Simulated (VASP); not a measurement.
**A VASP study of VSe2 (rev-vdW-DF2 + U): structure first, properties next**

Aim: relax VSe2 with rev-vdW-DF2 + U, compute its properties on that cell and hold them against experiment. The steps: full relaxation (rev-vdW-DF2 + U), second relaxation, density, ELF and potential (rev-vdW-DF2 + U), bands along the symmetry lines (rev-vdW-DF2 + U), density of states (rev-vdW-DF2 + U), zone-centre phonons (rev-vdW-DF2 + U) and independent-particle dielectric function (rev-vdW-DF2 + U). The start is a cell from a database of measured crystal structures.

Calculated with VASP 6.6.1; rev-vdW-DF2, DFT+U (V d 4 eV), spin-polarised from a ferromagnetic start (one magnetic atom a cell); plane waves and PAW (V_sv, Se), in the first sound run; inputs show where later runs differ.

The experiments to compare with:

For VSe2, 1T trigonal (polycrystalline powder made with excess Se), “Electronic transport and specific heat of 1T- VSe2” (2008, arxiv:0808.1332) gives, by powder X-ray diffraction: lattice constant a (a, Rietveld refinement) 3.356 Å [measurement temperature not stated; presumably room temperature, above the CDW transition]; lattice constant c (c, Rietveld refinement) 6.104 Å [measurement temperature not stated; presumably room temperature, above the CDW transition].

“Two Phonon Interactions and Charge Density Wave in Single Crystalline VSe2 Probed by Raman Spectroscopy” (2019, arxiv:1912.05802) reports for VSe2, 1T trigonal, by micro-Raman, 532 nm (single crystal grown by chemical vapour transport, 300 K): Raman mode (A1g, undistorted phase) about 206 cm⁻¹ [slight V self-intercalation].

This is a report of a sequence of runs, with most program output left out.

The database entry behind the starting cell differs from later determinations by our own check (c about 0.5 % long), so it need not match the best structure at ambient conditions.

## (1) The structure

Before any relaxation, the start is as follows. Symmetry: P-3m1, No. 164, trigonal system. The conventional cell has a = 3.355 Å, b = 3.355 Å, c = 6.134 Å, α = 90.00°, β = 90.00°, γ = 120.00°. Nearest to V lie 6 Se at 2.47 Å. Nearest to Se lie 3 V at 2.47 Å. Farther neighbours and most contacts between anions are not listed.

## (2) Full relaxation (rev-vdW-DF2 + U)

Properties are meant for the cell that this level of theory prefers, so cell and atoms are relaxed first (ISIF = 3) until forces and stress are small; EDIFFG sets the threshold. rev-vdW-DF2 revises the exchange of vdW-DF2 for solids. LUSE_VDW switches on a nonlocal correlation term for dispersion. A Hubbard U penalises fractional filling of the localised shell, which semilocal functionals favour.

The input, INCAR:

```
SYSTEM = VSe2
PREC = Accurate
ENCUT = 400
EDIFF = 1E-06
NELM = 100
ISMEAR = 0
SIGMA = 0.05
LREAL = .FALSE.
ALGO = Normal
GGA = MK
AGGAC = 0
LUSE_VDW = .TRUE.
PARAM1 = 0.1234
PARAM2 = 0.711357
ZAB_VDW = -1.8867
LASPH = .TRUE.
NBANDS = 20
ISPIN = 2
MAGMOM = 2 0 0
LDAU = .TRUE.
LDAUTYPE = 2
LDAUL = 2 -1
LDAUU = 4 0
LDAUJ = 0 0
LDAUPRINT = 1
LMAXMIX = 4
LORBIT = 11
LWAVE = .FALSE.
LCHARG = .FALSE.
KPAR = 2
IBRION = 2
NSW = 60
ISIF = 3
EDIFFG = -0.01
```

The input, POSCAR:

```
VSe2
1.0
    3.3550000000      0.0000000000      0.0000000000
   -1.6775000000      2.9055152297      0.0000000000
    0.0000000000      0.0000000000      6.1340000000
V Se
1 2
Direct
    0.0000000000      0.0000000000      0.0000000000
    0.3333333333      0.6666666667      0.2500000000
    0.6666666667      0.3333333333      0.7500000000
```

The input, KPOINTS:

```
Automatic mesh
0
Gamma
9 9 5
0 0 0
```

Potentials, in the order of the species: V_sv and Se (PBE family, release 64).

On the command line:

```bash
> mpirun -np 2 vasp_std
```

Run time: 6.3 min. Hardware: 2 MPI ranks of AMD EPYC 9R45, shared host; peak memory 0.74 GiB.

The cell holds one magnetic atom, so no antiferromagnetic order fits into it. The k-mesh is coarse for a metal. The PAW data sets were made with PBE, which is usual practice but a small mismatch for other functionals. The run keeps the 12 symmetry operations of its start, so it cannot find a distortion of lower symmetry.

Step by step:

```tsv
step	energy less that of the first step (eV)	largest force (eV/Å)	pressure (GPa)	volume (Å³)
1	0.0000	0.6065	7.32	59.79
2	-0.0398	0.8296	-4.61	68.01
3	-0.1064	0.2572	-0.12	64.15
4	-0.1253	0.1091	-0.07	64.57
5	-0.1306	0.0257	-0.01	64.89
6	-0.1307	0.0393	0.00	64.92
7	-0.1307	0.0456	0.00	64.94
8	-0.1309	0.0272	-0.11	64.96
9	-0.1310	0.0005	-0.27	64.98
10	-0.1310	0.0013	-0.24	64.95
11	-0.1313	0.0036	-0.22	64.83
12	-0.1316	0.0083	-0.12	64.61
13	-0.1319	0.0167	0.08	64.16
14	-0.1320	0.0016	0.04	64.14
```

```tsv
conventional cell, symmetrised	before	after	change
a (Å)	3.355	3.515	+4.8 %
b (Å)	3.355	3.515	+4.8 %
c (Å)	6.134	5.994	-2.3 %
volume (Å³/atom)	19.93	21.38	+7.3 %
```

The atoms that moved most (Å, as changes of fractional coordinates times the final cell):

```tsv
atom	dx	dy	dz	length
Se2	0.000	0.000	0.020	0.020
Se3	0.000	0.000	-0.020	0.020
```

Final coordinates:

```cif
data_structure
_symmetry_space_group_name_H-M 'P 1'
_symmetry_Int_Tables_number 1
_cell_length_a 3.5151
_cell_length_b 3.5151
_cell_length_c 5.9944
_cell_angle_alpha 90.000
_cell_angle_beta 90.000
_cell_angle_gamma 120.000
_cell_volume 64.14
loop_
_atom_site_label
_atom_site_type_symbol
_atom_site_fract_x
_atom_site_fract_y
_atom_site_fract_z
_atom_site_occupancy
V1 V 0.00000 0.00000 0.00000 1
Se2 Se 0.33333 0.66667 0.25335 1
Se3 Se 0.66667 0.33333 0.74665 1
```

This step gave:

| Quantity | Value |
| --- | --- |
| electrons | 25 |
| bands | 20 |
| irreducible k-points | 50 |
| symmetry operations | 12 |
| free energy (TOTEN) | -9.062 eV |
| energy at zero smearing | -9.061 eV |
| Fermi energy | 4.790 eV |
| pressure | 0.03801 GPa |
| moment of the cell, from the last line of the log | 1.049 μB |
| metallic | yes |
| SCF cycles over all ionic steps | 134 |

Spin moment in the PAW sphere by atom:

```tsv
atom	spin moment in the PAW sphere (μB)
V1	1.41
Se2	-0.17
Se3	-0.17
```

It ends with a largest force of 0.002 eV/Å and a pressure of 0.04 GPa. The volume lies +7.3 % from that of the database's start.

## (3) Second relaxation

A relaxation keeps the plane waves of the cell it began with, so it is repeated from the new cell, on a basis made for it.

INCAR is that of step 2.

The input, POSCAR:

```
VSe2
1.0
    3.5151454049      0.0000000000      0.0000000000
   -1.7575727024      3.0442052186      0.0000000000
    0.0000000000      0.0000000000      5.9943826663
V Se
1 2
Direct
    0.0000000000      0.0000000000      0.0000000000
    0.3333333333      0.6666666667      0.2533507728
    0.6666666667      0.3333333333      0.7466492272
```

KPOINTS is that of step 2.

On the command line:

```bash
> mpirun -np 2 vasp_std
```

Run time: 53 s. Hardware: 2 MPI ranks; peak memory 0.72 GiB.

Little changed from the start: no atom moved by 0.005 Å and no cell edge by 0.1 %.

Numbers from this step:

| Item | Value |
| --- | --- |
| free energy (TOTEN) | -9.072 eV |
| energy at zero smearing | -9.071 eV |
| Fermi energy | 4.789 eV |
| pressure | -0.03737 GPa |
| moment of the cell, from the last line of the log | 1.050 μB |
| SCF cycles over all ionic steps | 21 |

It ends with a largest force of 0.001 eV/Å and a pressure of -0.04 GPa. The volume moved by under 0.01 %: the run met its threshold at the first step.

## (4) Density, ELF and potential (rev-vdW-DF2 + U)

The relaxed cell gets a fresh self-consistent run, on a basis set for its own volume, to fix the density and to check the remaining stress.

INCAR, as its differences from that of step 3:

```diff
@@ -28,7 +28,5 @@
 LWAVE = .FALSE.
-LCHARG = .FALSE.
-KPAR = 2
-IBRION = 2
-NSW = 60
-ISIF = 3
-EDIFFG = -0.01
+LCHARG = .TRUE.
+ISIF = 2
+LELF = .TRUE.
+LVHAR = .TRUE.
```

POSCAR is that of step 3.

KPOINTS is that of step 3.

On the command line:

```bash
> mpirun -np 2 vasp_std
```

Run time: 44 s. Hardware: 2 MPI ranks; peak memory 0.54 GiB.

With spin, VASP writes an ELF for each channel.

Numbers from this step:

| Item | Value |
| --- | --- |
| SCF cycles | 21 |

Valence electrons inside each PAW sphere by angular momentum. Sphere charges, by row:

```tsv
atom	s (e)	p (e)	d (e)	tot (e)
V1	2.245	6.203	2.87	11.32
Se2	1.48	2.337	0.037	3.854
Se3	1.48	2.337	0.037	3.854
```

Spin density in the ac plane at fractional y = 0.000, with atoms of V within 0.2 Å of it.

Ten even steps from '_' (0.0 e/Å³) to '@' (1.7 e/Å³), each cell a mean:
```
@@++::________________..::**
%%==..__________________..++
==::____________________..--
..________________________..
____________________________
____________________________
____________________________
____________________________
____________________________
____________________________
____________________________
____________________________
____________________________
____________________________
____________________________
____________________________
____________________________
____________________________
..__________________________
--..______________________::
%%==..__________________..++
@@++..__________________::**
@@**--..______________..--##
```
Columns run along a (3.5 Å), rows up along c (6.0 Å). Atoms in or near the plane, at fractional coordinates: V at (0.00, 0.00).

ELF of up spins in the ac plane at fractional y = 0.000, with atoms of V within 0.2 Å of it. It is the smooth field of the valence electrons, not physical close to the nuclei.

Ten even steps from '_' (0.01) to '@' (0.78), each cell a mean:
```
##%%##==..::------::::==##%%
%%##++::::==++**++--..::++%%
%%**--::==**##%%##**--::--**
++--::--**%%@@@@@@%%**--::==
::::::++##@@@@@@@@@@##==::::
..::::++%%@@@@@@@@@@##==::..
....::==##@@@@@@@@%%**==::..
____..--**%%@@@@@@%%++--..__
______::==**##%%##**==..____
______..::--======--::______
____________......__________
____________......__________
________..::------::..______
______::==**######++--..____
____..--**%%@@@@@@##++::..__
__..::==##@@@@@@@@%%**--....
....::++##@@@@@@@@@@##==::..
::::--++%%@@@@@@@@@@##==::::
==--::==##%%@@@@@@%%**--::--
##++::::++##%%%%%%##==::--**
%%##==::::==****++==::::++##
%%%%**--..::--==--::::==##%%
##%%%%++::::::--::::::**%%##
```
Columns run along a (3.5 Å), rows up along c (6.0 Å). Atoms in or near the plane, at fractional coordinates: V at (0.00, 0.00).

Valence density in the ac plane at fractional y = 0.000, with atoms of V within 0.2 Å of it. It is the smooth field of the valence electrons, not physical close to the nuclei.

Ten steps, logarithmic in the rise over the least value, from '0' (0 e/Å³) to '9' (14 e/Å³), each cell a mean:
```
99742111112579
87532111112467
55322222222245
22222222222222
11112223222111
11112223222111
00112222221110
00011122211000
00001111111000
00000011100000
00000000000000
00000000000000
00000001000000
00001111110000
00011122211000
00011222221100
01112223222111
11112223222111
22222222222222
44322222222234
87532211122357
98742111112579
99752111112589
```
Columns run along a (3.5 Å), rows up along c (6.0 Å). Atoms in or near the plane, at fractional coordinates: V at (0.00, 0.00).

In this run the pressure is -0.04 GPa, small enough to go on.

## (5) Bands along the symmetry lines (rev-vdW-DF2 + U)

This step: rev-vdW-DF2, DFT+U (V d 4 eV), spin-polarised from a ferromagnetic start; plane waves and PAW (V_sv, Se) (VASP 6.6.1).

The mesh alone shows little of the dispersion and can miss band extrema, so KPOINTS_OPT adds a path through the symmetry points after the self-consistent cycle.

INCAR, as its differences from that of step 4:

```diff
@@ -16,5 +16,5 @@
 LASPH = .TRUE.
-NBANDS = 20
+NBANDS = 27
 ISPIN = 2
-MAGMOM = 2 0 0
+MAGMOM = 1.412 -0.168 -0.168
 LDAU = .TRUE.
@@ -28,5 +28,3 @@
 LWAVE = .FALSE.
-LCHARG = .TRUE.
-ISIF = 2
-LELF = .TRUE.
-LVHAR = .TRUE.
+LCHARG = .FALSE.
+KPAR = 2
```

POSCAR is that of step 4.

KPOINTS is that of step 4.

The input, KPOINTS_OPT:

```
Line mode
16
Line-mode
Reciprocal
  0.00000000   0.00000000   0.00000000 GAMMA
  0.50000000   0.00000000   0.00000000 M

  0.50000000   0.00000000   0.00000000 M
  0.33333333   0.33333333   0.00000000 K

  0.33333333   0.33333333   0.00000000 K
  0.00000000   0.00000000   0.00000000 GAMMA

  0.00000000   0.00000000   0.00000000 GAMMA
  0.00000000   0.00000000   0.50000000 A

  0.00000000   0.00000000   0.50000000 A
  0.50000000   0.00000000   0.50000000 L

  0.50000000   0.00000000   0.50000000 L
  0.33333333   0.33333333   0.50000000 H

  0.33333333   0.33333333   0.50000000 H
  0.00000000   0.00000000   0.50000000 A

  0.50000000   0.00000000   0.50000000 L
  0.50000000   0.00000000   0.00000000 M

  0.33333333   0.33333333   0.00000000 K
  0.33333333   0.33333333   0.50000000 H
```

On the command line:

```bash
> mpirun -np 2 vasp_std
```

Wall time 1.7 min (2 MPI ranks); peak memory 0.86 GiB; 3.3 min of CPU time.

Spin-orbit coupling is off here; it would split degenerate levels.

This step gave:

| Quantity | Value |
| --- | --- |
| bands | 27 |
| pressure | -0.04246 GPa |

Spin up. Electronic bands along the path, in eV, zero at the Fermi level; # counts the bands kept:

```tsv
point	#4	#5	#6	#7	#8	#9	#10	#11
Γ	-2.15	-0.34	-0.34	0.11	0.44	0.44	2.47	2.47
0.47 of the way	-2.79	-1.86	-1.21	-0.80	0.18	0.60	1.99	2.44
M	-2.92	-2.78	-1.96	-1.56	0.13	0.16	1.86	2.72
0.47 of the way	-3.14	-2.82	-2.50	-1.75	0.21	0.56	1.73	1.89
K	-2.92	-2.92	-2.64	-2.05	0.62	0.62	1.37	1.37
0.47 of the way	-2.98	-2.32	-1.66	-1.23	0.17	0.89	1.47	2.42
Γ	-2.15	-0.34	-0.34	0.11	0.44	0.44	2.47	2.47
0.47 of the way	-2.27	-0.60	-0.34	-0.34	0.34	0.34	2.60	2.60
A	-2.71	-1.26	-0.34	-0.34	0.23	0.23	2.76	2.76
0.47 of the way	-2.80	-1.59	-1.20	-1.00	0.27	0.74	1.27	2.20
L	-2.93	-2.02	-1.41	-1.19	-0.05	0.15	2.19	2.50
0.53 of the way	-3.14	-2.48	-1.98	-1.82	0.22	0.33	1.89	2.55
H	-3.34	-2.54	-2.54	-2.02	0.36	0.36	2.25	2.25
0.47 of the way	-2.74	-2.30	-1.59	-0.83	0.25	0.28	1.65	1.78
A	-2.71	-1.26	-0.34	-0.34	0.23	0.23	2.76	2.76
jump to L	-2.93	-2.02	-1.41	-1.19	-0.05	0.15	2.19	2.50
0.47 of the way	-2.87	-2.30	-1.74	-1.36	0.07	0.16	2.23	2.42
M	-2.92	-2.78	-1.96	-1.56	0.13	0.16	1.86	2.72
jump to K	-2.92	-2.92	-2.64	-2.05	0.62	0.62	1.37	1.37
0.47 of the way	-2.93	-2.73	-2.73	-2.03	0.47	0.47	1.75	1.75
H	-3.34	-2.54	-2.54	-2.02	0.36	0.36	2.25	2.25
```

Of the projections kept (V, Se), the largest for each band there; the rest of the weight can lie on other orbitals:

```tsv
point	#4	#5	#6	#7	#8	#9	#10	#11
Γ	V 0.89	V 0.98	V 0.98	Se 0.97	Se 0.96	Se 0.96	Se 0.53	Se 0.53
M	Se 0.91	V 0.63	V 0.82	Se 0.91	V 0.90	V 0.99	V 0.77	V 0.57
K	Se 0.61	Se 0.61	Se 0.87	V 0.94	V 0.86	V 0.86	V 0.82	V 0.82
Γ	V 0.89	V 0.98	V 0.98	Se 0.97	Se 0.96	Se 0.96	Se 0.53	Se 0.53
A	Se 0.96	V 0.71	V 0.98	V 0.98	Se 0.97	Se 0.97	Se 0.54	Se 0.54
L	V 0.59	V 0.82	Se 0.91	Se 0.90	V 0.93	V 0.99	V 0.63	V 0.70
```

Spin down. The electronic bands at the labelled points (eV, zero at the Fermi level; # counts the bands kept):

```tsv
point	#3	#4	#5	#6	#7	#8	#9	#10
Γ	-2.31	-0.04	0.25	0.25	1.16	1.16	2.02	3.04
0.47 of the way	-2.68	-2.25	-0.94	-0.77	1.12	1.73	2.46	2.81
M	-2.99	-2.74	-2.22	-1.69	0.83	1.66	2.54	3.27
0.47 of the way	-3.01	-2.85	-2.62	-2.34	1.53	1.60	2.46	2.96
K	-4.06	-2.73	-2.73	-2.69	1.85	1.85	2.50	2.58
0.47 of the way	-3.50	-2.54	-1.95	-1.09	1.30	1.84	2.44	2.69
Γ	-2.31	-0.04	0.25	0.25	1.16	1.16	2.02	3.04
0.47 of the way	-2.28	-1.15	0.15	0.15	1.16	1.16	2.32	3.18
A	-2.25	-2.25	0.04	0.04	1.15	1.15	2.47	3.34
0.47 of the way	-2.33	-2.24	-1.62	-0.94	1.04	1.83	2.07	2.93
L	-2.68	-2.44	-1.49	-1.31	0.62	1.61	2.65	3.13
0.53 of the way	-3.05	-2.91	-2.17	-1.82	1.23	1.72	2.60	2.83
H	-4.10	-3.41	-2.13	-2.13	1.68	1.68	2.57	3.15
0.47 of the way	-2.45	-2.33	-1.98	-1.65	1.33	1.48	2.24	2.78
A	-2.25	-2.25	0.04	0.04	1.15	1.15	2.47	3.34
jump to L	-2.68	-2.44	-1.49	-1.31	0.62	1.61	2.65	3.13
0.47 of the way	-2.87	-2.36	-1.97	-1.46	0.74	1.64	2.62	3.32
M	-2.99	-2.74	-2.22	-1.69	0.83	1.66	2.54	3.27
jump to K	-4.06	-2.73	-2.73	-2.69	1.85	1.85	2.50	2.58
0.47 of the way	-4.28	-2.97	-2.43	-2.43	1.76	1.76	2.54	2.81
H	-4.10	-3.41	-2.13	-2.13	1.68	1.68	2.57	3.15
```

Of the projections kept (V, Se), the largest for each band there; the rest of the weight can lie on other orbitals:

```tsv
point	#3	#4	#5	#6	#7	#8	#9	#10
Γ	V 0.53	Se 0.98	Se 0.97	Se 0.97	V 0.97	V 0.97	V 0.93	V 0.59
M	Se 0.92	Se 0.61	Se 0.53	Se 0.92	V 0.84	V 0.98	V 0.93	V 0.91
K	Se 0.75	Se 0.73	Se 0.73	Se 0.89	V 0.89	V 0.89	V 0.96	V 0.88
Γ	V 0.53	Se 0.98	Se 0.97	Se 0.97	V 0.97	V 0.97	V 0.93	V 0.59
A	V 0.55	V 0.55	Se 0.97	Se 0.97	V 0.97	V 0.97	V 0.86	V 0.58
L	Se 0.63	Se 0.57	Se 0.92	Se 0.92	V 0.89	V 0.97	V 0.96	V 0.76
```

There is no gap at this level.

## (6) Density of states (rev-vdW-DF2 + U)

Here the states are counted by energy and projected on the atoms. The mesh is finer than in the run before.

INCAR, as its differences from that of step 5:

```diff
@@ -5,3 +5,3 @@
 NELM = 100
-ISMEAR = 0
+ISMEAR = -5
 SIGMA = 0.05
@@ -30 +30,2 @@
 KPAR = 2
+NEDOS = 2001
```

POSCAR is that of step 5.

The input, KPOINTS:

```
Automatic mesh
0
Gamma
13 13 7
0 0 0
```

On the command line:

```bash
> mpirun -np 2 vasp_std
```

It took 2.1 min on 2 MPI ranks; peak memory 0.98 GiB.

With tetrahedra the forces and stress of a metal are not exact derivatives of the energy.

This step gave:

* SCF cycles: 22
* irreducible k-points: 126
* free energy (TOTEN): -9.070 eV
* Fermi energy: 4.810 eV
* pressure: 0.02169 GPa
* moment of the cell, from the last line of the log: 1.016 μB
* DOS at the Fermi level: 0.5660 states/eV/cell

Spin moment in the PAW sphere by atom:

```tsv
atom	spin moment in the PAW sphere (μB)
V1	1.38
Se2	-0.17
Se3	-0.17
```

The density of states has structure finer than the step of the table below, so its rows give means over 0.5 eV, whole bins alone (the curve runs from -12.0 to 6.64 eV). Peaks (eV: height): total up -3.61: 2.54, -2.88: 3.94, 0.20: 4.56, 2.29: 2.58; total down -2.34: 3.33, 1.56: 5.13, 2.38: 2.77, 2.92: 3.16; V d up -3.61: 1.04, -2.88: 1.65, 0.20: 3.50, 2.29: 1.27; V d down 1.20: 1.84, 1.56: 4.06, 2.38: 2.00, 2.92: 2.05; Se p up -2.88: 1.16, -1.52: 0.724, 0.38: 0.651, 2.29: 0.779.

States under -12.0 eV and over 6.6 eV are left out. The density of states by energy, zero at the Fermi level; means over each step; 7 of 12 lines; values in states/eV/cell:

```tsv
energy (eV)	total up	total down	V d up	V d down	Se p up	Se p down	V p up
-6.5	0	0	0	0	0	0	0
-6.0	0.0119	0	0.00192	0	0.00323	0	2.0e-5
-5.5	0.404	0.192	0.0455	0.00862	0.125	0.0672	0.00162
-5.0	1.11	0.857	0.145	0.0385	0.349	0.308	0.0115
-4.5	1.42	1.59	0.187	0.0871	0.470	0.591	0.0354
-4.0	1.17	0.864	0.260	0.0582	0.354	0.326	0.0257
-3.5	1.46	0.837	0.556	0.0823	0.367	0.327	0.0202
-3.0	2.28	1.38	0.862	0.183	0.694	0.562	0.0182
-2.5	1.39	2.46	0.439	0.574	0.445	0.985	0.0239
-2.0	1.67	1.54	0.633	0.228	0.486	0.689	0.0324
-1.5	1.83	1.23	0.573	0.113	0.624	0.602	0.0497
-1.0	0.803	0.589	0.297	0.0622	0.256	0.297	0.0170
-0.5	0.397	0.340	0.164	0.0326	0.121	0.184	0.00602
0.0	1.46	0.104	1.09	0.00712	0.123	0.0615	0.00587
0.5	2.45	0.0898	1.51	0.0559	0.475	0.00595	0.0283
1.0	0.159	1.29	0.0898	0.880	0.0362	0.0842	0.00219
1.5	1.09	2.47	0.609	1.87	0.208	0.189	0.00456
2.0	1.75	0.584	0.873	0.407	0.471	0.0514	0.00538
2.5	1.12	2.06	0.541	1.47	0.356	0.171	0.00204
3.0	9.2e-5	2.65	0	1.73	0	0.437	0
3.5	0	0.842	0	0.568	0	0.140	0
4.0	0	0.00371	0	0.00262	0	5.4e-4	0
4.5	6.0e-4	0	6.6e-6	0	1.8e-5	0	2.9e-5
5.0	0.138	0.0779	0.00263	0.00285	0.00637	0.00335	0.00501
5.5	0.449	0.266	0.0116	0.0141	0.0293	0.0143	0.0144
6.0	0.796	0.735	0.0223	0.0358	0.0558	0.0472	0.0330
```

The finer mesh and the other smearing move the Fermi level by +0.02 eV from the 9×9×5 run, a small shift, which tests the Fermi level alone. Of the states within 0.3 eV of the Fermi level, the largest shares in the PAW spheres are V d 70 % and Se p 12 %. The rest lies in smaller channels or between the spheres.

## (7) Zone-centre phonons (rev-vdW-DF2 + U)

Zone-centre modes test whether the atoms sit at a minimum within this cell. IBRION = 6 takes the force constants from differences of forces between displaced cells, so the forces must be tight.

INCAR, as its differences from that of step 6:

```diff
@@ -3,6 +3,6 @@
 ENCUT = 400
-EDIFF = 1E-06
+EDIFF = 1E-08
 NELM = 100
-ISMEAR = -5
-SIGMA = 0.05
+ISMEAR = 1
+SIGMA = 0.2
 LREAL = .FALSE.
@@ -16,3 +16,3 @@
 LASPH = .TRUE.
-NBANDS = 27
+NBANDS = 20
 ISPIN = 2
@@ -30,2 +30,6 @@
 KPAR = 2
-NEDOS = 2001
+IBRION = 6
+NFREE = 2
+POTIM = 0.015
+ISIF = 2
+NSW = 1
```

POSCAR is that of step 6.

KPOINTS is that of step 6.

On the command line:

```bash
> mpirun -np 2 vasp_std
```

The job ended after 32 min (2 MPI ranks; peak memory 2.7 GiB; 65 min of CPU time).

The last energy, forces, stress and levels in OUTCAR belong to the last displaced cell, not to the cell of POSCAR.

This step gave:

| Property | Result |
| --- | --- |
| bands | 20 |
| pressure of the cell | -0.01442 GPa |
| largest force of the cell | 0.002274 eV/Å |

(Part 1 of 2 ends here.)

[Lines on the potential files, build, host, timing and source positions are cut from VASP's logs without a mark.]

[Logs are printed without paths, hosts, clocks, repeated set-up lines and the standing remarks that a program may print on its own settings, such as how far it seeks lower states.]

[Hosts, paths, dates, database ids (printed as entryN), source tags and the programs' standing remarks are cut or masked in the printed files.]

[A measured line is paired with the nearest computed mode of its activity, which favours agreement.]

[In band tables of VASP the shares of atoms and orbitals are scaled to a sum of 1 inside the atoms' spheres.]
